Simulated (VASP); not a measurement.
# Ti2AlC (P6_3/mmc) in VASP: notebook

Ti2AlC is run at these levels: PBEsol; tasks: single point.

All numbers are computed with VASP 6.6.1; they aren't measurements. Logs are shortened: lines on timing, memory, paths and dates and some standing lists are left out, and cuts for length are marked.

### 1 The cell of the first run

It takes space group P6_3/mmc (No. 194, hexagonal). Conventional cell: a = 2.947 Å, b = 2.947 Å, c = 13.882 Å, α = 90.00°, β = 90.00°, γ = 120.00°. Ti (site symmetry 3m) has 3 C at 2.06 Å within 2.7 Å. Within 3.8 Å of Al (site symmetry -6m2) lie 6 Ti at 2.87 Å and 6 Al at 2.95 Å. C (site symmetry -3m) has 6 Ti at 2.06 Å within 2.7 Å.

### 2 Single point, PBEsol (biaxial strain in the a-b plane: -3.0 %)

Contents of INCAR:

```
PREC = Accurate ; ENCUT = 520
EDIFF = 1E-6 ; ISMEAR = 0
SIGMA = 0.1 ; LREAL = F
LASPH = T ; NELM = 60
ALGO = Normal ; ISIF = 2
LWAVE = F ; LCHARG = F
GGA = PS ; NBANDS = 41
```

Contents of KPOINTS:

```
Automatic mesh
0
Gamma
  12 12 4
```

Contents of POSCAR:

```
Ti2AlC
1.0
    2.9467725879      0.0000000000      0.0000000000
   -1.4733862939      2.5519799203      0.0000000000
    0.0000000000      0.0000000000     13.8819572249
Ti Al C
4 2 2
Direct
    0.3333333333      0.6666666667      0.0836324639
    0.6666666667      0.3333333333      0.5836324639
    0.6666666667      0.3333333333      0.9163675361
    0.3333333333      0.6666666667      0.4163675361
    0.3333333333      0.6666666667      0.7500000000
    0.6666666667      0.3333333333      0.2500000000
    0.0000000000      0.0000000000      0.0000000000
    0.0000000000      0.0000000000      0.5000000000
```

Potentials or basis: VASP PAW PBE potentials, release 64 (Ti_sv, Al, C).

Launch:

```sh
$ cat potpaw_PBE.64/Ti_sv/POTCAR potpaw_PBE.64/Al/POTCAR potpaw_PBE.64/C/POTCAR > POTCAR
$ mpirun -np 1 vasp_std > vasp.out
```

OUTCAR:

```text
PREC = Accurate
   ENCUT = 520
   EDIFF = 1E-6
   ISMEAR = 0
   LREAL = F
   LASPH = T
   NELM = 60
   ISIF = 2
   GGA = PS

 ion  position               nearest neighbor table
   1  0.333  0.667  0.084-   7 2.06   7 2.06   7 2.06   6 2.87   6 2.87   6 2.87   3 2.88   3 2.88
                             3 2.88
   2  0.667  0.333  0.584-   8 2.06   8 2.06   8 2.06   5 2.87   5 2.87   5 2.87   4 2.88   4 2.88
                             4 2.88
   3  0.667  0.333  0.916-   7 2.06   7 2.06   7 2.06   5 2.87   5 2.87   5 2.87   1 2.88   1 2.88
                             1 2.88
   4  0.333  0.667  0.416-   8 2.06   8 2.06   8 2.06   6 2.87   6 2.87   6 2.87   2 2.88   2 2.88
                             2 2.88
   5  0.333  0.667  0.750-   2 2.87   3 2.87   2 2.87   3 2.87   2 2.87   3 2.87
   6  0.667  0.333  0.250-   1 2.87   4 2.87   1 2.87   4 2.87   1 2.87   4 2.87
   7  0.000  0.000  0.000-   1 2.06   3 2.06   1 2.06   3 2.06   3 2.06   1 2.06
   8  0.000  0.000  0.500-   2 2.06   4 2.06   4 2.06   2 2.06   2 2.06   4 2.06

  LATTYP: Found a hexagonal cell.
 ALAT       =     2.9467725879
 C/A-ratio  =     4.7109021178

  Lattice vectors:

 A1 = (   2.9467725879,   0.0000000000,   0.0000000000)
 A2 = (  -1.4733862939,   2.5519799203,   0.0000000000)
 A3 = (   0.0000000000,   0.0000000000,  13.8819572249)

Analysis of symmetry for initial positions (statically):
=====================================================================
 Subroutine PRICEL returns:
 Original cell was already a primitive cell.

 Routine SETGRP: Setting up the symmetry group for a
 hexagonal supercell.

 Subroutine GETGRP returns: Found 24 space group operations
 (whereof 12 operations were pure point group operations)
 out of a pool of 24 trial point group operations.

The static configuration has the point symmetry D_3d.
 The point group associated with its full space group is D_6h.

Analysis of symmetry for dynamics (positions and initial velocities):
=====================================================================
 Subroutine PRICEL returns:
 Original cell was already a primitive cell.

 Routine SETGRP: Setting up the symmetry group for a
 hexagonal supercell.

 Subroutine GETGRP returns: Found 24 space group operations
 (whereof 12 operations were pure point group operations)
 out of a pool of 24 trial point group operations.

The dynamic configuration has the point symmetry D_3d.
 The point group associated with its full space group is D_6h.

 Subroutine INISYM returns: Found 24 space group operations
[... 110 lines left out ...]
   LREAL  =      F    real-space projection
   EDIFFG = 0.1E-04   stopping-criterion for IOM
   NSW    =      0    number of steps for IOM
   IBRION =     -1    ionic relax: 0-MD 1-quasi-New 2-CG
   NFREE  =      0    steps in history (QN), initial steepest desc. (CG)
   ISIF   =      2    stress and relaxation
   ISYM   =      2    0-nonsym 1-usesym 2-fastsym
   POTIM  = 0.5000    time-step for ionic-motion
   TEBEG  =    0.0;   TEEND  =   0.0 temperature during run
   PSTRESS=    0.0 pullay stress
   NELECT =      62.0000    total number of electrons
   NUPDOWN=      -1.0000    fix difference up-down
   EMIN   =  10.00;   EMAX   =-10.00  energy-range for DOS
   EFERMI =   0.00;   METHOD = LEGACY
   ISMEAR =     0;   SIGMA  =   0.10  broadening in eV -4-tet -1-fermi 0-gaus
   EFERMI_NEDOS =   21; number of points for ismear=-14 and -15
   IALGO  =     38    algorithm
   IMIX   =      4    mixing-type and parameters
     AMIX     =   0.40;   BMIX     =  1.00
     AMIX_MAG =   1.60;   BMIX_MAG =  1.00
  volume/ion in A,a.u.               =      13.05        88.06
  Fermi-wavevector in a.u.,A,eV,Ry     =   1.376091  2.600435 25.764358  1.893627
  Thomas-Fermi vector in A             =   2.501367
   LORBIT       =      0    0 simple, 1 ext, 2 COOP (PROOUT), +10 PAW based schemes
   GGA     = PS    functional components
   LHFCALC =     F    Hartree Fock is set to
   AEXX    =    0.0000 exact exchange contribution
   IVDW    =     0    specifies the selected vdW correction
   LEPSILON=     F    determine dielectric tensor
   LRPA    =     F    only Hartree local field effects (RPA)
 non-spin polarized calculation
 Gauss-broadening in eV      SIGMA  =   0.10
  energy-cutoff  :      520.00
  volume of cell :      104.39
 maximum number of plane-waves:      2883
 NGX is ok and might be reduce to    24
   NGX = 11   NGY = 11   NGZ = 51

 number of electron      62.0000008 magnetization

 Free energy of the ion-electron system (eV)
  ---------------------------------------------------
  ext. energy  EPLUGINS =         0.00000000
  ---------------------------------------------------
  free energy    TOTEN  =       -66.64082407 eV

  energy without entropy =      -66.62562129  energy(sigma->0) =      -66.63322268

 E-fermi :   8.5893     XC(G=0): -11.7917

 val. band max:        8.5739880478   @ k =   0.2500   0.2500   0.0000
 cond. band min:       8.5893976779   @ k =   0.2500   0.1667   0.2500
 fundamental gap:      0.0154096301
 Fermi energy:         8.5893032453

 k-point     1 :       0.0000    0.0000    0.0000
  band No.  band energies     occupation
      1     -47.5528      2.00000
      2     -47.5528      2.00000
      3     -47.4715      2.00000
      4     -47.4714      2.00000
      5     -24.2523      2.00000
      6     -24.2500      2.00000
[... 1045 lines left out ...]
     40      11.6912      0.00000
     41      11.7572      0.00000

 [... further k-points ...]
[... 5 lines left out ...]
  --------------------------------------------------------------------------------------
  -------------------------------------------------------------------------------------
  Total        7.6359118      7.6359118     -0.4878364      0.0000000      0.0000000      0.0000000
  in kB      117.1917146    117.1917146     -7.4870406      0.0000000      0.0000000      0.0000000
  external PRESSURE =      75.6321295 kB  Pullay stress =       0.0000000 kB

 VOLUME and BASIS-vectors are now :
 -----------------------------------------------------------------------------
  energy-cutoff  :      520.00
  volume of cell :      104.39
      direct lattice vectors                 reciprocal lattice vectors
     2.946772588  0.000000000  0.000000000     0.339354317  0.195926306  0.000000000
    -1.473386294  2.551979920  0.000000000     0.000000000  0.391852613  0.000000000
     0.000000000  0.000000000 13.881957225     0.000000000  0.000000000  0.072035952

 POSITION                                       TOTAL-FORCE (eV/Angst)
 -----------------------------------------------------------------------------------
     -0.00000      1.70132      1.16098         0.000000     -0.000000      0.097319
      1.47339      0.85066      8.10196         0.000000      0.000000      0.097319
      1.47339      0.85066     12.72097        -0.000000      0.000000     -0.097319
     -0.00000      1.70132      5.78000         0.000000     -0.000000     -0.097319
     -0.00000      1.70132     10.41147        -0.000000      0.000000      0.000000
      1.47339      0.85066      3.47049         0.000000     -0.000000      0.000000
      0.00000      0.00000      0.00000        -0.000000      0.000000      0.000000
      0.00000      0.00000      6.94098        -0.000000      0.000000      0.000000
 -----------------------------------------------------------------------------------
    total drift:                                0.000000     -0.000000      0.000000

  FREE ENERGIE OF THE ION-ELECTRON SYSTEM (eV)
  ---------------------------------------------------
  free  energy   TOTEN  =       -66.6408240684 eV

  energy  without entropy=      -66.6256212851  energy(sigma->0) =      -66.63322268
```

stdout:

```text
POSCAR found type information on POSCAR TiAlC
 POSCAR found :  3 types and       8 ions
 scaLAPACK will be used
 -----------------------------------------------------------------------------
|                                                                             |
|                                                                             |
|     You enforced a specific xc type in the INCAR file but a different       |
|     I HOPE YOU KNOW WHAT YOU ARE DOING!                                     |
|                                                                             |
 -----------------------------------------------------------------------------

 LDA part: xc-table for (Slater+PW92), standard interpolation
 POSCAR, INCAR and KPOINTS ok, starting setup
 FFT: planning ... GRIDC
 FFT: planning ... GRID_SOFT
 FFT: planning ... GRID
 WAVECAR not read
 entering main loop
```

Run time: 2 min. Hardware: 1 thread of Intel Xeon 6975P-C (Granite Rapids), shared host; peak memory 0.36 GiB.

Results:

| Property | Result |
| --- | --- |
| Free energy | -66.6408 eV |
| Pressure | 7.6 GPa |
| Largest force | 0.097 eV/Å |
| Band gap on the k mesh | zero (band 31 reaches 9.65 eV, above the bottom of band 32 at 7.76 eV) |

Forces on the atoms (eV/Å):
```
Ti   0.000  0.000  0.097
Ti   0.000  0.000  0.097
Ti   0.000  0.000 -0.097
Ti   0.000  0.000 -0.097
Al   0.000  0.000  0.000
Al   0.000  0.000  0.000
C    0.000  0.000  0.000
C    0.000  0.000  0.000
```

Levels at points of the mesh, in eV from the Fermi level:
```csv
k point,band 28,band 29,band 30,band 31,band 32,band 33,band 34,band 35,band 36,band 37
"(0.00, 0.00, 0.00)",-1.73,0.06,0.40,1.06,1.06,1.07,1.07,2.06,2.06,2.09
"(0.50, 0.00, 0.00)",-2.30,-1.48,-1.41,-0.67,-0.64,1.64,2.21,2.50,2.68,2.94
"(0.00, 0.00, 0.50)",-2.14,0.25,0.25,1.06,1.06,1.06,1.06,2.08,2.08,2.08
"(0.50, 0.00, 0.50)",-2.33,-1.43,-1.43,-0.65,-0.65,1.93,1.93,2.58,2.58,3.06
```

Caveat: the cell differs from its parent crystal (biaxial strain in the a-b plane: -3.0 %); the PAW data sets were made with another functional, which shifts forces and pressure a little.

### 3 Single point, PBEsol (biaxial strain in the a-b plane: -1.5 %, then relaxed in part)

Contents of INCAR:

```
PREC     = Accurate       # precision mode
ENCUT    = 520            # plane-wave cutoff, eV
EDIFF    = 1E-6           # SCF threshold, eV
ISMEAR   = 0              # smearing method
SIGMA    = 0.1            # smearing width, eV
LREAL    = F              # projectors in reciprocal space
LASPH    = T              # aspherical terms in the spheres
NELM     = 60             # most SCF steps
ALGO     = Normal         # electronic algorithm
ISIF     = 2              # what is computed and relaxed
LWAVE    = F              # write WAVECAR
LCHARG   = T              # write CHGCAR
GGA      = PS             # functional
LELF     = T              # ELF
LVHAR    = T            
NBANDS   = 41             # bands
```

Contents of KPOINTS:

```
regular mesh
0
Gamma
  12 12 4
```

Edit POSCAR of step 2 so:

```diff
@@ -2,5 +2,5 @@
 1.0
-    2.9467725879      0.0000000000      0.0000000000
-   -1.4733862939      2.5519799203      0.0000000000
-    0.0000000000      0.0000000000     13.8819572249
+    2.9923412362      0.0000000000      0.0000000000
+   -1.4961706181      2.5914435273      0.0000000000
+    0.0000000000      0.0000000000     13.7283938683
 Ti Al C
```

Potentials or basis: VASP PAW PBE potentials, release 64 (Ti_sv, Al, C).

Launch:

```sh
$ cat potpaw_PBE.64/Ti_sv/POTCAR potpaw_PBE.64/Al/POTCAR potpaw_PBE.64/C/POTCAR > POTCAR
$ mpirun -np 1 vasp_std > vasp.out
```

Run time: 2.2 min. Hardware: 1 thread of Intel Xeon 6975P-C (Granite Rapids), shared host; peak memory 0.36 GiB.

It converged, with:

```
Free energy            : -66.8200 eV
Pressure               : 3.9 GPa
Largest force          : 0.020 eV/Å
Band gap on the k mesh : zero (band 31 reaches 9.37 eV, above the bottom of band 32 at 7.54 eV)
```

Forces in eV/Å, atoms in the order of the input:
```
Ti   0.000  0.000  0.020
Ti   0.000  0.000  0.020
Ti   0.000  0.000 -0.020
Ti   0.000  0.000 -0.020
Al   0.000  0.000  0.000
Al   0.000  0.000  0.000
C    0.000  0.000  0.000
C    0.000  0.000  0.000
```

Stress tensor (GPa, compression positive):
```
5.73 0.00 0.00
0.00 5.73 0.00
0.00 0.00 0.14
```

Levels at points of the mesh, in eV from the Fermi level:
```tsv
k point	band 29	band 30	band 31	band 32	band 33	band 34	band 35	band 36
(0.00, 0.00, 0.00)	0.25	0.58	1.00	1.00	1.02	1.02	1.97	1.97
(0.50, 0.00, 0.00)	-1.40	-1.34	-0.69	-0.67	1.67	2.21	2.40	2.61
(0.00, 0.00, 0.50)	0.43	0.43	1.01	1.01	1.01	1.01	1.99	1.99
(0.50, 0.00, 0.50)	-1.36	-1.36	-0.68	-0.68	1.95	1.95	2.49	2.49
```

Caveat: the cell differs from its parent crystal (biaxial strain in the a-b plane: -1.5 %, then relaxed in part); the PAW data sets were made with another functional, which shifts forces and pressure a little.
